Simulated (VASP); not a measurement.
**Li2O: zone-centre modes, functional by functional**

Aim: the vibrations of Li2O at the zone centre, at several levels of theory. The starting structure is a measured crystal structure from the Crystallography Open Database.

Main program and level: VASP 6.6.1; Kohn-Sham DFT with plane waves and PAW; LDA, PBEsol, PBE, PBEsol + D3(BJ), r2SCAN and r2SCAN + rVV10.

### Step 1. The structure

The structure is cubic, space group Fm-3m (No. 225). Conventional cell: a = 4.610 Å, b = 4.610 Å, c = 4.610 Å, α = 90.00°, β = 90.00°, γ = 90.00°. Nearest to O lie 8 Li at 2.00 Å. Nearest to Li lie 4 O at 2.00 Å. Farther neighbours and most contacts between anions are not listed.

Coordinates:

```xyz
3
Lattice="0.0000 2.3050 2.3050 2.3050 0.0000 2.3050 2.3050 2.3050 0.0000" Properties=species:S:1:pos:R:3 pbc="T T T"
O     0.0000    0.0000    0.0000
Li    3.4575    3.4575    3.4575
Li    1.1525    1.1525    1.1525
```

### Step 2. Modes with LDA

LDA, the lowest rung, knows the local density alone. The cell comes from a relaxation at this level, not shown (22.55 Å³).

INCAR

```
SYSTEM = Li2O
PREC = Accurate
ENCUT = 650
EDIFF = 1E-08
NELM = 100
ISMEAR = 1
SIGMA = 0.15
LREAL = .FALSE.
ALGO = Normal
GGA = CA
NBANDS = 12
LORBIT = 11
LWAVE = .FALSE.
LCHARG = .FALSE.
KPAR = 4
IBRION = 8
ISIF = 2
```

POSCAR

```
Li2O
1.0
    0.0000000000      2.2422928376      2.2422928376
    2.2422928376      0.0000000000      2.2422928376
    2.2422928376      2.2422928376      0.0000000000
O Li
1 2
Direct
    0.0000000000      0.0000000000      0.0000000000
    0.7500000000      0.7500000000      0.7500000000
    0.2500000000      0.2500000000      0.2500000000
```

KPOINTS

```
Automatic mesh
0
Gamma
14 14 14
0 0 0
```

PAW data sets: O and Li_sv (LDA family, release 64).

The run is started by

```bash
$ mpirun -np 4 vasp_std
```

What it wrote:

```text
[banner, memory and clock lines left out]
running    4 mpi-ranks, on    1 nodes
 distrk:  each k-point on    1 cores,    4 groups
 distr:  one band on    1 cores,    1 groups

 POSCAR found type information on POSCAR O Li
 POSCAR found :  2 types and       3 ions
 LDA part: xc-table for (Slater(with rela. corr.)+CA(PZ))
 , standard interpolation
 POSCAR, INCAR and KPOINTS ok, starting setup
 FFT: planning ... GRIDC
 FFT: planning ... GRID_SOFT
 FFT: planning ... GRID
 WAVECAR not read
 entering main loop
       N       E                     dE             d eps       ncg     rms          rms(c)
DAV:   1     0.480929069254E+02    0.48093E+02   -0.69083E+03  2504   0.126E+03
DAV:   2    -0.118174069108E+02   -0.59910E+02   -0.57200E+02  2920   0.252E+02
DAV:   3    -0.174566758955E+02   -0.56393E+01   -0.55902E+01  4704   0.585E+01
DAV:   4    -0.175062552274E+02   -0.49579E-01   -0.49565E-01  2880   0.698E+00
DAV:   5    -0.175066175217E+02   -0.36229E-03   -0.36229E-03  3372   0.468E-01    0.729E+00
DAV:   6    -0.158306711877E+02    0.16759E+01   -0.81053E+00  2552   0.162E+01    0.275E+00
DAV:   7    -0.157786512159E+02    0.52020E-01   -0.19098E-01  2924   0.330E+00    0.144E+00
DAV:   8    -0.157550876109E+02    0.23564E-01   -0.65351E-02  3180   0.241E+00    0.361E-01
DAV:   9    -0.157537454838E+02    0.13421E-02   -0.55005E-03  2936   0.669E-01    0.101E-01
DAV:  10    -0.157538429614E+02   -0.97478E-04   -0.27466E-04  2976   0.153E-01    0.372E-02
DAV:  11    -0.157538254317E+02    0.17530E-04   -0.26626E-05  2824   0.611E-02    0.822E-03
DAV:  12    -0.157538251593E+02    0.27244E-06   -0.30607E-06  3400   0.194E-02    0.353E-03
DAV:  13    -0.157538250704E+02    0.88842E-07   -0.12302E-06  2988   0.993E-03    0.965E-04
DAV:  14    -0.157538250683E+02    0.21628E-08   -0.16850E-08  2724   0.135E-03
   1 F= -.15753825E+02 E0= -.15754257E+02  d E =0.129595E-02
 Linear response reoptimize wavefunctions to high precision
DAV:   1    -0.157538250587E+02    0.95871E-08   -0.15399E-08  3740   0.989E-04
DAV:   2    -0.157538250587E+02   -0.38995E-10   -0.48917E-10  1948   0.250E-04
 Linear response DOF=           2
 Linear response progress:
  Degree of freedom:   1/  2
       N       E                     dE             d eps       ncg     rms          rms(c)
RMM:   1    -0.358356156150E+00   -0.35836E+00    0.18266E-01 12524   0.359E+00
RMM:   2    -0.351810239319E+00    0.65459E-02   -0.63916E-03 11398   0.578E-01    0.126E-01
RMM:   3    -0.353400180438E+00   -0.15899E-02   -0.15116E-03 11731   0.243E-01    0.659E-02
RMM:   4    -0.355384212304E+00   -0.19840E-02   -0.59262E-04 11522   0.163E-01    0.161E-02
RMM:   5    -0.355483567901E+00   -0.99356E-04   -0.82175E-05 12950   0.515E-02    0.288E-03
RMM:   6    -0.355435410773E+00    0.48157E-04   -0.11842E-05 13171   0.180E-02    0.120E-03
RMM:   7    -0.355431944545E+00    0.34662E-05   -0.16965E-06 13459   0.660E-03    0.288E-04
RMM:   8    -0.355426472852E+00    0.54717E-05    0.49931E-07 13733   0.243E-03    0.686E-05
RMM:   9    -0.355425326525E+00    0.11463E-05    0.11384E-07 14041   0.959E-04    0.395E-05
RMM:  10    -0.355425111486E+00    0.21504E-06   -0.16496E-08 14049   0.404E-04    0.987E-06
RMM:  11    -0.355425145548E+00   -0.34062E-07   -0.39214E-08 14358   0.177E-04    0.349E-06
RMM:  12    -0.355425158147E+00   -0.12598E-07   -0.57596E-08 14241   0.836E-05    0.168E-06
RMM:  13    -0.355425116819E+00    0.41327E-07    0.41379E-08 13919   0.440E-05    0.821E-07
RMM:  14    -0.355425125159E+00   -0.83398E-08   -0.51037E-08 12853   0.272E-05    0.448E-07
 first order change of Fermi-energy   0.14503E-02
 force on displaced ion       1 direction 1 :  -6.532   0.000   0.000
 Linear response progress:
  Degree of freedom:   2/  2
       N       E                     dE             d eps       ncg     rms          rms(c)
RMM:   1    -0.185132686258E+00   -0.18513E+00    0.30377E+00 12892   0.218E+01
RMM:   2    -0.189502363766E+00   -0.43697E-02   -0.23625E-02 18708   0.143E+00    0.461E-02
RMM:   3    -0.189615294369E+00   -0.11293E-03   -0.22352E-03 24570   0.329E-01    0.245E-02
RMM:   4    -0.189729224386E+00   -0.11393E-03   -0.49048E-04 25229   0.132E-01    0.361E-03
RMM:   5    -0.189773325178E+00   -0.44101E-04   -0.10110E-04 26170   0.555E-02    0.167E-03
RMM:   6    -0.189794408970E+00   -0.21084E-04   -0.14502E-05 25808   0.253E-02    0.823E-04
RMM:   7    -0.189814017114E+00   -0.19608E-04   -0.23976E-05 26038   0.140E-02    0.421E-04
RMM:   8    -0.189818130960E+00   -0.41138E-05   -0.52139E-05 26109   0.940E-03    0.122E-04
RMM:   9    -0.189819106593E+00   -0.97563E-06   -0.59239E-05 26255   0.701E-03    0.115E-04
RMM:  10    -0.189822521267E+00   -0.34147E-05   -0.55381E-05 25491   0.568E-03    0.245E-05
RMM:  11    -0.189823266878E+00   -0.74561E-06   -0.46102E-05 26350   0.478E-03    0.591E-06
RMM:  12    -0.189823735121E+00   -0.46824E-06   -0.43140E-05 26672   0.415E-03    0.134E-05
RMM:  13    -0.189823600570E+00    0.13455E-06   -0.38245E-05 26553   0.369E-03    0.283E-05
RMM:  14    -0.189823918883E+00   -0.31831E-06   -0.36391E-05 25174   0.334E-03    0.295E-05
RMM:  15    -0.189824031036E+00   -0.11215E-06   -0.32936E-05 25847   0.305E-03    0.325E-05
RMM:  16    -0.189824232150E+00   -0.20111E-06   -0.31348E-05 25848   0.281E-03    0.365E-05
RMM:  17    -0.189823984260E+00    0.24789E-06   -0.28536E-05 23577   0.260E-03    0.526E-05
RMM:  18    -0.189824137569E+00   -0.15331E-06   -0.26915E-05 23922   0.242E-03    0.548E-05
RMM:  19    -0.189824105542E+00    0.32027E-07   -0.24434E-05 24114   0.226E-03    0.600E-05
RMM:  20    -0.189824179543E+00   -0.74001E-07   -0.22759E-05 23319   0.211E-03    0.628E-05
 first order change of Fermi-energy   0.63417E-04
 force on displaced ion       2 direction 1 :  -5.707   0.000   0.000
 Linear response finished
```

Run time: 6.5 min. Hardware: 4 MPI ranks of AMD EPYC 7R43, shared host; peak memory 1.5 GiB.

Lines that name or quote the potential files are left out of all logs, and their timing lines are given in words.

Parts of OUTCAR (step 2):

```text
ion  position               nearest neighbor table
   1  0.000  0.000  0.000-   2 1.94   2 1.94   2 1.94   2 1.94   3 1.94   3 1.94   3 1.94   3 1.94

  LATTYP: Found a face centered cubic cell.
 ALAT       =     4.4845856752

 Subroutine GETGRP returns: Found 48 space group operations
 (whereof 48 operations were pure point group operations)

The static configuration has the point symmetry O_h .

 Found    104 irreducible k-points:

   k-points           NKPTS =    104   k-points in BZ     NKDIM =    104   number of bands    NBANDS=     12

   dimension x,y,z NGX =    28 NGY =   28 NGZ =   28
   dimension x,y,z NGXF=    56 NGYF=   56 NGZF=   56

   ENCUT  =  650.0 eV  47.77 Ry    6.91 a.u.   6.59  6.59  6.59*2*pi/ulx,y,z

   NELECT =      12.0000    total number of electrons

 k-points in reciprocal lattice and weights: Automatic mesh
   0.00000000  0.00000000  0.00000000       0.000
   0.07142857  0.00000000  0.00000000       0.003
   0.14285714  0.00000000  0.00000000       0.003
   0.21428571  0.00000000  0.00000000       0.003
   0.28571429  0.00000000  0.00000000       0.003
   0.35714286  0.00000000  0.00000000       0.003
   0.42857143  0.00000000  0.00000000       0.003
   0.50000000  0.00000000  0.00000000       0.001
   0.07142857  0.07142857  0.00000000       0.002
[...]
-0.28571429  0.42857143  0.21428571       0.009
  -0.28571429  0.50000000  0.21428571       0.004

 average (electrostatic) potential at core
       1 -71.5790       2 -62.6013       3 -62.6013

  Total       -0.0001664     -0.0001664     -0.0001664      0.0000000      0.0000000      0.0000000
  in kB       -0.0118270     -0.0118270     -0.0118270      0.0000000      0.0000000      0.0000000
  external PRESSURE =      -0.0118270 kB  Pullay stress =       0.0000000 kB

  energy-cutoff  :      650.00
  volume of cell :       22.55
      direct lattice vectors                 reciprocal lattice vectors
     0.000000000  2.242292838  2.242292838    -0.222986040  0.222986040  0.222986040
     2.242292838  0.000000000  2.242292838     0.222986040 -0.222986040  0.222986040
     2.242292838  2.242292838  0.000000000     0.222986040  0.222986040 -0.222986040

 POSITION                                       TOTAL-FORCE (eV/Angst)
 -----------------------------------------------------------------------------------
      0.00000      0.00000      0.00000         0.000000      0.000000      0.000000
      3.36344      3.36344      3.36344        -0.000000     -0.000000     -0.000000
      1.12115      1.12115      1.12115        -0.000000      0.000000      0.000000
 -----------------------------------------------------------------------------------
    total drift:                                0.000000      0.000000      0.000000

 Eigenvectors and eigenvalues of the dynamical matrix
 ----------------------------------------------------

   1 f  =   16.846209 THz   105.847852 2PiTHz  561.929042 cm-1    69.670290 meV
             X         Y         Z           dx          dy          dz
      0.000000  0.000000  0.000000     0.000000   -0.000000    0.000000
      3.363439  3.363439  3.363439    -0.603665   -0.333498   -0.156100
      1.121146  1.121146  1.121146     0.603665    0.333498    0.156100

   2 f  =   16.846209 THz   105.847852 2PiTHz  561.929042 cm-1    69.670290 meV
             X         Y         Z           dx          dy          dz
      0.000000  0.000000  0.000000     0.000000   -0.000000    0.000000
      3.363439  3.363439  3.363439    -0.102215   -0.136211    0.686293
      1.121146  1.121146  1.121146     0.102215    0.136211   -0.686293

   3 f  =   16.846209 THz   105.847852 2PiTHz  561.929042 cm-1    69.670290 meV
             X         Y         Z           dx          dy          dz
      0.000000  0.000000  0.000000    -0.000000    0.000000   -0.000000
      3.363439  3.363439  3.363439     0.353752   -0.608462   -0.068076
      1.121146  1.121146  1.121146    -0.353752    0.608462    0.068076

   4 f  =   14.625528 THz    91.894905 2PiTHz  487.855114 cm-1    60.486298 meV
             X         Y         Z           dx          dy          dz
      0.000000  0.000000  0.000000     0.448255    0.493047    0.149805
      3.363439  3.363439  3.363439    -0.338983   -0.372856   -0.113286
      1.121146  1.121146  1.121146    -0.338983   -0.372856   -0.113286

   5 f  =   14.625528 THz    91.894905 2PiTHz  487.855114 cm-1    60.486298 meV
             X         Y         Z           dx          dy          dz
      0.000000  0.000000  0.000000    -0.233903    0.017762    0.641439
      3.363439  3.363439  3.363439     0.176884   -0.013432   -0.485074
      1.121146  1.121146  1.121146     0.176884   -0.013432   -0.485074

   6 f  =   14.625528 THz    91.894905 2PiTHz  487.855114 cm-1    60.486298 meV
             X         Y         Z           dx          dy          dz
      0.000000  0.000000  0.000000     0.459159   -0.472291    0.180512
      3.363439  3.363439  3.363439    -0.347228    0.357159   -0.136508
      1.121146  1.121146  1.121146    -0.347228    0.357159   -0.136508

   7 f/i=    0.008089 THz     0.050825 2PiTHz    0.269819 cm-1     0.033453 meV
             X         Y         Z           dx          dy          dz
      0.000000  0.000000  0.000000     0.716682    0.138005    0.029192
      3.363439  3.363439  3.363439     0.473853    0.091245    0.019301
      1.121146  1.121146  1.121146     0.473853    0.091245    0.019301

   8 f/i=    0.008089 THz     0.050825 2PiTHz    0.269819 cm-1     0.033453 meV
             X         Y         Z           dx          dy          dz
      0.000000  0.000000  0.000000     0.132718   -0.710917    0.102533
      3.363439  3.363439  3.363439     0.087750   -0.470042    0.067793
      1.121146  1.121146  1.121146     0.087750   -0.470042    0.067793

   9 f/i=    0.008089 THz     0.050825 2PiTHz    0.269819 cm-1     0.033453 meV
             X         Y         Z           dx          dy          dz
      0.000000  0.000000  0.000000     0.047784   -0.095299   -0.722610
      3.363439  3.363439  3.363439     0.031594   -0.063009   -0.477773
      1.121146  1.121146  1.121146     0.031594   -0.063009   -0.477773

 ELASTIC MODULI CONTR FROM IONIC RELAXATION (kBar)
 Direction    XX          YY          ZZ          XY          YZ          ZX
 --------------------------------------------------------------------------------
 XX           0.0000      0.0000      0.0000      0.0000      0.0000      0.0000
 YY           0.0000      0.0000      0.0000      0.0000      0.0000      0.0000
 ZZ           0.0000      0.0000      0.0000      0.0000      0.0000      0.0000
 XY           0.0000      0.0000      0.0000    -23.5026      0.0000      0.0000
 YZ           0.0000      0.0000      0.0000      0.0000    -23.5026      0.0000
 ZX           0.0000      0.0000      0.0000      0.0000      0.0000    -23.5026
 --------------------------------------------------------------------------------
```

Energies printed during the response cycles are not total energies of the cell. Methfessel-Paxton smearing is not meant for a cell with a gap.

LDA: the zone-centre modes are T2g 561.9, T1u 487.9 cm⁻¹.

### Step 3. Modes with LDA at the measured cell

A relaxation of the atoms in the fixed cell, not shown, had nothing to move.

INCAR is that of step 2.

POSCAR

```
Li2O
1.0
    0.0000000000      2.3050000000      2.3050000000
    2.3050000000      0.0000000000      2.3050000000
    2.3050000000      2.3050000000      0.0000000000
O Li
1 2
Direct
    0.0000000000      0.0000000000      0.0000000000
    0.7500000000      0.7500000000      0.7500000000
    0.2500000000      0.2500000000      0.2500000000
```

KPOINTS is that of step 2.

The run is started by

```bash
$ mpirun -np 4 vasp_std
```

What it wrote:

```text
[... set-up lines as in an earlier step ...]
 entering main loop
       N       E                     dE             d eps       ncg     rms          rms(c)
DAV:   1     0.497302362098E+02    0.49730E+02   -0.67360E+03  2496   0.124E+03
DAV:   2    -0.116403056168E+02   -0.61371E+02   -0.58426E+02  2940   0.256E+02
DAV:   3    -0.174020969734E+02   -0.57618E+01   -0.57135E+01  4628   0.578E+01
DAV:   4    -0.174545244223E+02   -0.52427E-01   -0.52416E-01  2956   0.730E+00
[...]
DAV:  12    -0.157197309397E+02    0.48466E-06   -0.43118E-06  3220   0.228E-02    0.437E-03
DAV:  13    -0.157197307515E+02    0.18816E-06   -0.20281E-06  2988   0.121E-02    0.109E-03
DAV:  14    -0.157197307454E+02    0.61549E-08   -0.25949E-08  3088   0.179E-03
   1 F= -.15719731E+02 E0= -.15720226E+02  d E =0.148707E-02
 Linear response reoptimize wavefunctions to high precision
DAV:   1    -0.157197307356E+02    0.97842E-08   -0.16747E-08  3796   0.960E-04
DAV:   2    -0.157197307357E+02   -0.61732E-10   -0.50467E-10  1968   0.247E-04
 Linear response DOF=           2
 Linear response progress:
[...]
RMM:  12    -0.355764714997E+00   -0.24890E-07   -0.51793E-08 14314   0.723E-05    0.139E-06
RMM:  13    -0.355764684246E+00    0.30751E-07    0.40598E-08 13985   0.361E-05    0.698E-07
RMM:  14    -0.355764686093E+00   -0.18469E-08   -0.48541E-08 12674   0.209E-05    0.357E-07
 first order change of Fermi-energy   0.14464E-02
 force on displaced ion       1 direction 1 :  -4.809   0.000   0.000
 Linear response progress:
  Degree of freedom:   2/  2
       N       E                     dE             d eps       ncg     rms          rms(c)
RMM:   1    -0.180038998779E+00   -0.18004E+00    0.26285E+00 12859   0.211E+01
RMM:   2    -0.184667903812E+00   -0.46289E-02   -0.22255E-02 18565   0.139E+00    0.433E-02
RMM:   3    -0.184786260556E+00   -0.11836E-03   -0.22986E-03 24522   0.353E-01    0.217E-02
RMM:   4    -0.184863023732E+00   -0.76763E-04   -0.48308E-04 25449   0.146E-01    0.308E-03
[...]
RMM:  26    -0.184953234837E+00   -0.60140E-07   -0.11369E-05 22439   0.138E-03    0.409E-05
RMM:  27    -0.184953390910E+00   -0.15607E-06   -0.10229E-05 24766   0.130E-03    0.383E-05
RMM:  28    -0.184953448556E+00   -0.57645E-07   -0.98951E-06 17747   0.123E-03    0.410E-05
 first order change of Fermi-energy   0.96268E-05
 force on displaced ion       2 direction 1 :  -4.559   0.000   0.000
 Linear response finished
```

It took 8 min on 4 MPI ranks; peak memory 1.6 GiB; 32 min of CPU time.

OUTCAR, selected parts (step 3):

```text
  Total       -1.0309274     -1.0309274     -1.0309274     -0.0000000      0.0000000      0.0000000
  in kB      -67.4366355    -67.4366355    -67.4366355     -0.0000000      0.0000000      0.0000000
  external PRESSURE =     -67.4366355 kB  Pullay stress =       0.0000000 kB

 POSITION                                       TOTAL-FORCE (eV/Angst)
 -----------------------------------------------------------------------------------
      0.00000      0.00000      0.00000         0.000000      0.000000      0.000000
      3.45750      3.45750      3.45750        -0.000000     -0.000000     -0.000000
      1.15250      1.15250      1.15250         0.000000      0.000000      0.000000
 -----------------------------------------------------------------------------------
    total drift:                                0.000000      0.000000      0.000000

[... 1 part as in an earlier step ...]

[... 1 further part left out ...]
```

With LDA at the measured cell the modes are T2g 510.4, T1u 418.3 cm⁻¹; the largest shift is -69.6 cm⁻¹, in T1u, from LDA.

[end of part 1 of 3]

[Lines on the potential files, build, host, timing and source positions are cut from VASP's logs without a mark.]

[Logs are printed without paths, hosts, clocks, repeated set-up lines and the standing remarks that a program may print on its own settings, such as how far it seeks lower states.]

[Hosts, paths, dates, database ids (printed as entryN), source tags and the programs' standing remarks are cut or masked in the printed files.]
